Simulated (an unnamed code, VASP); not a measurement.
**CrAgSe2 in two plane-wave programs**

Wanted: the spread between two codes on one cell, functional and k mesh. The cell comes out of the VASP series on this material, whose earlier steps may have relaxed, scaled or displaced it; both programs get it as it stands.

Program: the unnamed code. Level of theory: plane waves, with VASP 6.6.1 beside it; relaxation of cell and atoms at LDA, DFT+U. Results are calculated unless marked as measured.

## 1. The structure

Symmetry: R3m, No. 160, trigonal system. The conventional cell has a = 3.690 Å, b = 3.690 Å, c = 20.495 Å, α = 90.00°, β = 90.00°, γ = 120.00°. Nearest to Ag lie 4 Se at 2.48 to 2.68 Å. Nearest to Se lie 3 Cr at 2.56 Å and 3 Ag at 2.68 Å. Nearest to Se lie 1 Ag at 2.48 Å and 3 Cr at 2.50 Å. Cr has 6 Se at 2.50 to 2.56 Å nearest. Farther neighbours and most contacts between anions are not listed.

Coordinates:

```xyz
4
Lattice="1.8448 1.0651 6.8317 -1.8448 1.0651 6.8317 0.0000 -2.1301 6.8317" Properties=species:S:1:pos:R:3 pbc="T T T"
Ag    0.0000    0.0000   17.5369
Se    0.0000    0.0000    5.4989
Se    0.0000    0.0000   15.0608
Cr    0.0000    0.0000    0.0856
```

## 2. VASP: relaxation of cell and atoms, LDA, DFT+U

The relaxed volume is the usual yardstick between codes: its relative difference is about their pressure difference at one cell divided by the bulk modulus.

Lines of VASP's logs that name or quote its potential files are left out.

Input file INCAR:

```
SYSTEM = CrAgSe2
PREC = Accurate
ENCUT = 450
EDIFF = 1E-07
NELM = 100
ISMEAR = 0
SIGMA = 0.03
LREAL = .FALSE.
ALGO = Normal
GGA = CA
NBANDS = 27
ISPIN = 2
MAGMOM = 0 0 0 3
LDAU = .TRUE.
LDAUTYPE = 2
LDAUL = 2 -1 2
LDAUU = 5 0 3.7
LDAUJ = 0 0 0
LDAUPRINT = 1
LASPH = .TRUE.
LMAXMIX = 4
LORBIT = 11
LWAVE = .FALSE.
LCHARG = .FALSE.
KPAR = 8
IBRION = 2
NSW = 50
ISIF = 3
EDIFFG = -0.002
```

Input file POSCAR:

```
CrAgSe2
1.0
    1.8447544730      1.0650694916      6.8316772162
   -1.8447544730      1.0650694916      6.8316772162
    0.0000000000     -2.1301389832      6.8316772162
Ag Se Cr
1 2 1
Direct
    0.8556669933      0.8556669933      0.8556669933
    0.2683040801      0.2683040801      0.2683040801
    0.7348534852      0.7348534852      0.7348534852
    0.0041754414      0.0041754414      0.0041754414
```

Input file KPOINTS:

```
Automatic mesh
0
Gamma
10 10 10
0 0 0
```

Potentials, in the order of the species: Ag, Se and Cr_pv (LDA family, release 64).

Started as:

```bash
$ mpirun -np 8 vasp_std
```

Numbers of over 12 decimals in the logs are rounded to 6 here.

Output:

```text
[banner, memory and clock lines left out]
running    8 mpi-ranks, on    1 nodes
 distrk:  each k-point on    1 cores,    8 groups
 distr:  one band on    1 cores,    1 groups

 POSCAR found type information on POSCAR AgSeCr
 POSCAR found :  3 types and       4 ions
|                                                                             |
|           W    W    AA    RRRRR   N    N  II  N    N   GGGG   !!!           |
|           W    W   A  A   R    R  NN   N  II  NN   N  G    G  !!!           |
|           W    W  A    A  R    R  N N  N  II  N N  N  G       !!!           |
|           W WW W  AAAAAA  RRRRR   N  N N  II  N  N N  G  GGG   !            |
|           WW  WW  A    A  R   R   N   NN  II  N   NN  G    G                |
|           W    W  A    A  R    R  N    N  II  N    N   GGGG   !!!           |
|                                                                             |
|     For optimal performance we recommend to set                             |
|       NCORE = 2 up to number-of-cores-per-socket                            |
|     NCORE specifies how many cores store one orbital (NPAR=cpu/NCORE).      |
|     This setting can greatly improve the performance of VASP for DFT.       |
|     The default, NCORE=1 might be grossly inefficient on modern             |
|     multi-core architectures or massively parallel machines. Do your        |
|     Unfortunately you need to use the default for GW and RPA                |
|     calculations (for HF NCORE is supported but not extensively tested      |
|     yet).                                                                   |
|                                                                             |

 LDA part: xc-table for (Slater(with rela. corr.)+CA(PZ))
 , standard interpolation
 POSCAR, INCAR and KPOINTS ok, starting setup
 FFT: planning ... GRIDC
 FFT: planning ... GRID_SOFT
 FFT: planning ... GRID
 WAVECAR not read
 entering main loop
       N       E                     dE             d eps       ncg     rms          rms(c)
DAV:   1     0.248599166986E+03    0.24860E+03   -0.15642E+04 13072   0.110E+03
DAV:   2    -0.631214786107E+01   -0.25491E+03   -0.24388E+03 13089   0.296E+02
DAV:   3    -0.199464025666E+02   -0.13634E+02   -0.13420E+02 15429   0.721E+01
DAV:   4    -0.201575729627E+02   -0.21117E+00   -0.21058E+00 14979   0.885E+00
DAV:   5    -0.201621870316E+02   -0.46141E-02   -0.45918E-02 16659   0.128E+00    0.135E+01
DAV:   6    -0.206968863571E+02   -0.53470E+00   -0.18545E+01 14284   0.355E+01    0.132E+01
DAV:   7    -0.197142623661E+02    0.98262E+00   -0.54844E+00 14190   0.333E+01    0.582E+00
DAV:   8    -0.197295196684E+02   -0.15257E-01   -0.39755E-01 13928   0.371E+00    0.276E+00
DAV:   9    -0.197366200966E+02   -0.71004E-02   -0.47817E-02 15652   0.212E+00    0.602E-01
DAV:  10    -0.197379973739E+02   -0.13773E-02   -0.11333E-02 13878   0.631E-01    0.200E-01
DAV:  11    -0.197381099826E+02   -0.11261E-03   -0.34225E-04 15190   0.115E-01    0.106E-01
DAV:  12    -0.197381409816E+02   -0.30999E-04   -0.14033E-04 14608   0.862E-02    0.523E-02
DAV:  13    -0.197381528113E+02   -0.11830E-04   -0.31623E-05 15038   0.472E-02    0.228E-02
DAV:  14    -0.197381544762E+02   -0.16649E-05   -0.79698E-06 14949   0.228E-02    0.840E-03
DAV:  15    -0.197381549796E+02   -0.50342E-06   -0.92910E-07 14277   0.610E-03    0.324E-03
DAV:  16    -0.197381550202E+02   -0.40567E-07   -0.12910E-07  9592   0.293E-03
   1 F= -.19738155E+02 E0= -.19738155E+02  d E =-.197382E+02  mag=     3.0000
 curvature:   0.00 expect dE= 0.000E+00 dE for cont linesearch  0.000E+00
 trial: gam= 0.00000 g(F)=  0.168E-06 g(S)=  0.188E-04 ort = 0.000E+00 (trialstep = 0.100E+01)
 search vector abs. value=  0.189E-04
 bond charge predicted
       N       E                     dE             d eps       ncg     rms          rms(c)
DAV:   1    -0.197383791530E+02   -0.22417E-03   -0.40316E-03 12996   0.595E-01    0.121E-01
DAV:   2    -0.197382297987E+02    0.14935E-03   -0.11448E-03 13715   0.388E-01    0.967E-02
DAV:   3    -0.197381658955E+02    0.63903E-04   -0.18098E-04 13701   0.182E-01    0.295E-02
DAV:   4    -0.197381598482E+02    0.60473E-05   -0.20339E-05 13236   0.220E-02    0.173E-02
DAV:   5    -0.197381582916E+02    0.15566E-05   -0.32964E-06 14405   0.171E-02    0.958E-03
DAV:   6    -0.197381579345E+02    0.35706E-06   -0.52807E-07 14804   0.701E-03    0.421E-03
DAV:   7    -0.197381579081E+02    0.26492E-07   -0.12359E-07  9905   0.302E-03
   2 F= -.19738158E+02 E0= -.19738158E+02  d E =-.288790E-05  mag=     3.0000
 trial-energy change:   -0.000003  1 .order   -0.000005   -0.000019    0.000008
 step:   0.5620(harm=  0.7015)  dis= 0.00004  next Energy=   -19.738160 (dE=-0.487E-05)
 bond charge predicted
       N       E                     dE             d eps       ncg     rms          rms(c)
DAV:   1    -0.197382024662E+02   -0.44532E-04   -0.77720E-04 12927   0.262E-01    0.531E-02
DAV:   2    -0.197381738513E+02    0.28615E-04   -0.22112E-04 13673   0.171E-01    0.426E-02
DAV:   3    -0.197381614715E+02    0.12380E-04   -0.34624E-05 13670   0.799E-02    0.129E-02
DAV:   4    -0.197381603068E+02    0.11647E-05   -0.38997E-06 13062   0.959E-03    0.760E-03
DAV:   5    -0.197381600022E+02    0.30455E-06   -0.64693E-07 14033   0.764E-03    0.419E-03
DAV:   6    -0.197381599309E+02    0.71341E-07   -0.98334E-08  8937   0.312E-03
   3 F= -.19738160E+02 E0= -.19738160E+02  d E =-.491075E-05  mag=     3.0000
 curvature:  -0.27 expect dE=-0.296E-06 dE for cont linesearch -0.297E-07
 trial: gam=-0.01868 g(F)=  0.255E-06 g(S)=  0.823E-06 ort = 0.143E-05 (trialstep = 0.912E+00)
 search vector abs. value=  0.103E-05
 reached required accuracy - stopping structural energy minimisation
```

Parts of OUTCAR (step 2):

```text
ion  position               nearest neighbor table
   1  0.856  0.856  0.856-   3 2.48   2 2.68   2 2.68   2 2.68   4 3.04
   2  0.268  0.268  0.268-   4 2.56   4 2.56   4 2.56   1 2.68   1 2.68   1 2.68
   3  0.735  0.735  0.735-   1 2.48   4 2.50   4 2.50   4 2.50
   4  0.004  0.004  0.004-   3 2.50   3 2.50   3 2.50   2 2.56   2 2.56   2 2.56   1 3.04

  LATTYP: Found a trigonal (rhomboedric) cell.
 ALAT       =     7.1560677522
 COS(alpha) =     0.8670898181

 Subroutine GETGRP returns: Found  6 space group operations
 (whereof  6 operations were pure point group operations)

The static configuration has the point symmetry C_3v.

 Found    116 irreducible k-points:

   k-points           NKPTS =    116   k-points in BZ     NKDIM =    116   number of bands    NBANDS=     27

   dimension x,y,z NGX =    50 NGY =   50 NGZ =   50
   dimension x,y,z NGXF=   100 NGYF=  100 NGZF=  100

   ENCUT  =  450.0 eV  33.07 Ry    5.75 a.u.  12.38 12.38 12.38*2*pi/ulx,y,z

   NELECT =      35.0000    total number of electrons

 k-points in reciprocal lattice and weights: Automatic mesh
   0.00000000  0.00000000  0.00000000       0.001
   0.10000000  0.00000000 -0.00000000       0.006
   0.20000000  0.00000000 -0.00000000       0.006
   0.30000000 -0.00000000 -0.00000000       0.006
   0.40000000  0.00000000 -0.00000000       0.006
   0.50000000 -0.00000000  0.00000000       0.003
   0.10000000  0.10000000 -0.00000000       0.006
   0.20000000  0.10000000 -0.00000000       0.012
   0.30000000  0.10000000 -0.00000000       0.012
[...]
-0.30000000  0.20000000  0.20000000       0.006
[...]
0.0868 -0.0000 -0.0000  0.0727 -0.0000
 -0.0000  0.1375  0.0000  0.0000  0.0727
 -0.0000  0.0000  0.0337  0.0000  0.0000
  0.0727  0.0000  0.0000  0.1375  0.0000
 -0.0000  0.0727  0.0000  0.0000  0.0868

 occupancies and eigenvectors

  o =  0.0337  v =  0.0000  0.0000  0.0000  0.0000  0.0000 -0.0000 -0.0000 -1.0000  0.0000  0.0000      0.0000  0.0000  0.0000  0.0000  0.0000  0.0000  0.0000  0.0000  0.0000  0.0000
  o =  0.0352  v =  0.0000  0.0000  0.0000  0.0000  0.0000  0.8151  0.0000 -0.0000 -0.5793 -0.0000      0.0000  0.0000  0.0000  0.0000  0.0000  0.0000  0.0000  0.0000  0.0000  0.0000
  o =  0.0352  v =  0.0000  0.0000  0.0000  0.0000  0.0000  0.0000 -0.5793  0.0000 -0.0000  0.8151      0.0000  0.0000  0.0000  0.0000  0.0000  0.0000  0.0000  0.0000  0.0000  0.0000
  o =  0.1891  v =  0.0000  0.0000  0.0000  0.0000  0.0000  0.5793  0.0000  0.0000  0.8151 -0.0000      0.0000  0.0000  0.0000  0.0000  0.0000  0.0000  0.0000  0.0000  0.0000  0.0000
  o =  0.1891  v =  0.0000  0.0000  0.0000  0.0000  0.0000  0.0000  0.8151  0.0000 -0.0000  0.5793      0.0000  0.0000  0.0000  0.0000  0.0000  0.0000  0.0000  0.0000  0.0000  0.0000
  o =  0.4517  v = -0.5557  0.0000 -0.0000 -0.8314  0.0000  0.0000  0.0000  0.0000  0.0000  0.0000      0.0000  0.0000  0.0000  0.0000  0.0000  0.0000  0.0000  0.0000  0.0000  0.0000
  o =  0.4517  v = -0.0000 -0.8314  0.0000 -0.0000 -0.5557  0.0000  0.0000  0.0000  0.0000  0.0000      0.0000  0.0000  0.0000  0.0000  0.0000  0.0000  0.0000  0.0000  0.0000  0.0000
  o =  0.9069  v =  0.8314  0.0000  0.0000 -0.5557 -0.0000  0.0000  0.0000  0.0000  0.0000  0.0000      0.0000  0.0000  0.0000  0.0000  0.0000  0.0000  0.0000  0.0000  0.0000  0.0000
  o =  0.9069  v =  0.0000 -0.5557 -0.0000 -0.0000  0.8314  0.0000  0.0000  0.0000  0.0000  0.0000      0.0000  0.0000  0.0000  0.0000  0.0000  0.0000  0.0000  0.0000  0.0000  0.0000
  o =  0.9077  v = -0.0000  0.0000 -1.0000  0.0000 -0.0000  0.0000  0.0000  0.0000  0.0000  0.0000      0.0000  0.0000  0.0000  0.0000  0.0000  0.0000  0.0000  0.0000  0.0000  0.0000

 average (electrostatic) potential at core
       1 -72.8206       2 -59.0487       3 -58.8298       4 -71.6968

 E-fermi :   5.4339

 spin component 1
 k-point     1 :       0.0000    0.0000    0.0000
  band No.  band energies     occupation
    ...
     15       2.8221      1.00000
     16       2.8363      1.00000
     17       4.4728      1.00000
     18       5.3290      1.00000
     19       5.3290      1.00000
     20       7.1263      0.00000
     21       7.2871      0.00000
     22       7.2871      0.00000
     23       8.9822      0.00000
     24      10.1517      0.00000
    ...

 k-point     2 :       0.1000    0.0000   -0.0000
  band No.  band energies     occupation
    ...
     15       2.7345      1.00000
     16       2.8169      1.00000
     17       4.5280      1.00000
     18       4.8117      1.00000
     19       5.2462      1.00000
     20       6.6826      0.00000
     21       7.1938      0.00000
     22       7.7871      0.00000
     23       8.9821      0.00000
     24      10.7367      0.00000
    ...

 k-point     3 :       0.2000    0.0000   -0.0000
  band No.  band energies     occupation
    ...
     15       2.5228      1.00000
     16       2.7563      1.00000
     17       3.7914      1.00000
     18       4.8765      1.00000
     19       4.9654      1.00000
     20       5.9518      0.00000
     21       7.0308      0.00000
     22       8.6771      0.00000
     23       8.9817      0.00000
     24      10.9466      0.00000
    ...

 k-point     4 :       0.3000   -0.0000   -0.0000
  band No.  band energies     occupation
    ...
     15       2.3244      1.00000
     16       2.6818      1.00000
     17       3.3629      1.00000
     18       4.2856      1.00000
     19       4.5048      1.00000
     20       5.9972      0.00000
     21       6.9162      0.00000
     22       8.9798      0.00000
     23       9.3959      0.00000
     24      10.5394      0.00000
    ...

 k-point     5 :       0.4000    0.0000   -0.0000
  band No.  band energies     occupation
    ...
     15       2.6241      1.00000
     16       2.6479      1.00000
     17       3.0395      1.00000
     18       3.6676      1.00000
     19       3.9873      1.00000
     20       6.1291      0.00000
     21       6.8507      0.00000
     22       8.9785      0.00000
     23       9.6654      0.00000
     24      10.2556      0.00000
    ...

 k-point     6 :       0.5000   -0.0000    0.0000
  band No.  band energies     occupation
    ...
     15       2.8289      1.00000
     16       2.8876      1.00000
     17       2.9221      1.00000
     18       3.2130      1.00000
     19       3.6761      1.00000
     20       6.1652      0.00000
     21       6.8278      0.00000
     22       8.9776      0.00000
     23       9.5298      0.00000
     24      10.2814      0.00000
    ...

  Total        0.0043258      0.0043258     -0.0055537      0.0000000      0.0000000     -0.0000000
  in kB        0.0860895      0.0860895     -0.1105280      0.0000000      0.0000000     -0.0000000
  external PRESSURE =       0.0205503 kB  Pullay stress =       0.0000000 kB

  energy-cutoff  :      450.00
  volume of cell :       80.51
      direct lattice vectors                 reciprocal lattice vectors
     1.844618054  1.064990730  6.829996629     0.271058824  0.156495885  0.048804319
    -1.844618054  1.064990730  6.829996629    -0.271058824  0.156495885  0.048804319
     0.000000000 -2.129981460  6.829996629     0.000000000 -0.312991770  0.048804319

 POSITION                                       TOTAL-FORCE (eV/Angst)
 -----------------------------------------------------------------------------------
      0.00000      0.00000     17.53260         0.000000     -0.000000      0.001019
      0.00000      0.00000      5.49753        -0.000000     -0.000000     -0.001762
      0.00000      0.00000     15.05718         0.000000      0.000000      0.001032
      0.00000      0.00000      0.08554        -0.000000     -0.000000     -0.000289
 -----------------------------------------------------------------------------------
    total drift:                                0.000000     -0.000000      0.000608

  FREE ENERGIE OF THE ION-ELECTRON SYSTEM (eV)
  ---------------------------------------------------
  free  energy   TOTEN  =       -19.7381599309 eV

  energy  without entropy=      -19.7381599307  energy(sigma->0) =      -19.73815993

 reached required accuracy - stopping structural energy minimisation

 total charge
# of ion       s       p       d       tot
------------------------------------------
    1        0.339   0.261   9.471  10.071
    2        1.449   2.414   0.042   3.906
    3        1.447   2.418   0.041   3.906
    4        0.282   6.264   4.082  10.628
--------------------------------------------------
tot          3.517  11.357  13.636  28.511

 magnetization (x)
# of ion       s       p       d       tot
------------------------------------------
    1       -0.001  -0.006  -0.013  -0.021
    2       -0.004  -0.106   0.006  -0.104
    3       -0.007  -0.151   0.009  -0.149
    4        0.036   0.030   3.133   3.200
--------------------------------------------------
tot          0.024  -0.234   3.136   2.926

[... 6 further parts left out ...]
```

CONTCAR:

```
CrAgSe2
   1.00000000000000
     1.8446180538431518    1.0649907299630657    6.8299966294350360
    -1.8446180538431518    1.0649907299630657    6.8299966294350360
     0.0000000000000000   -2.1299814599261313    6.8299966294350360
  Ag              Se              Cr
     1     2     1
Direct
     0.8556667933171449    0.8556667933171449    0.8556667933171449
     0.2683031632041941    0.2683031632041941    0.2683031632041941
     0.7348555555102928    0.7348555555102928    0.7348555555102928
     0.0041744879683679    0.0041744879683679    0.0041744879683679
```

(Continued in part 2 of 2.)

[Lines on the potential files, build, host, timing and source positions are cut from VASP's logs without a mark.]

[Logs are printed without paths, hosts, clocks, repeated set-up lines and the standing remarks that a program may print on its own settings, such as how far it seeks lower states.]

[Hosts, paths, dates, database ids (printed as entryN), source tags and the programs' standing remarks are cut or masked in the printed files.]
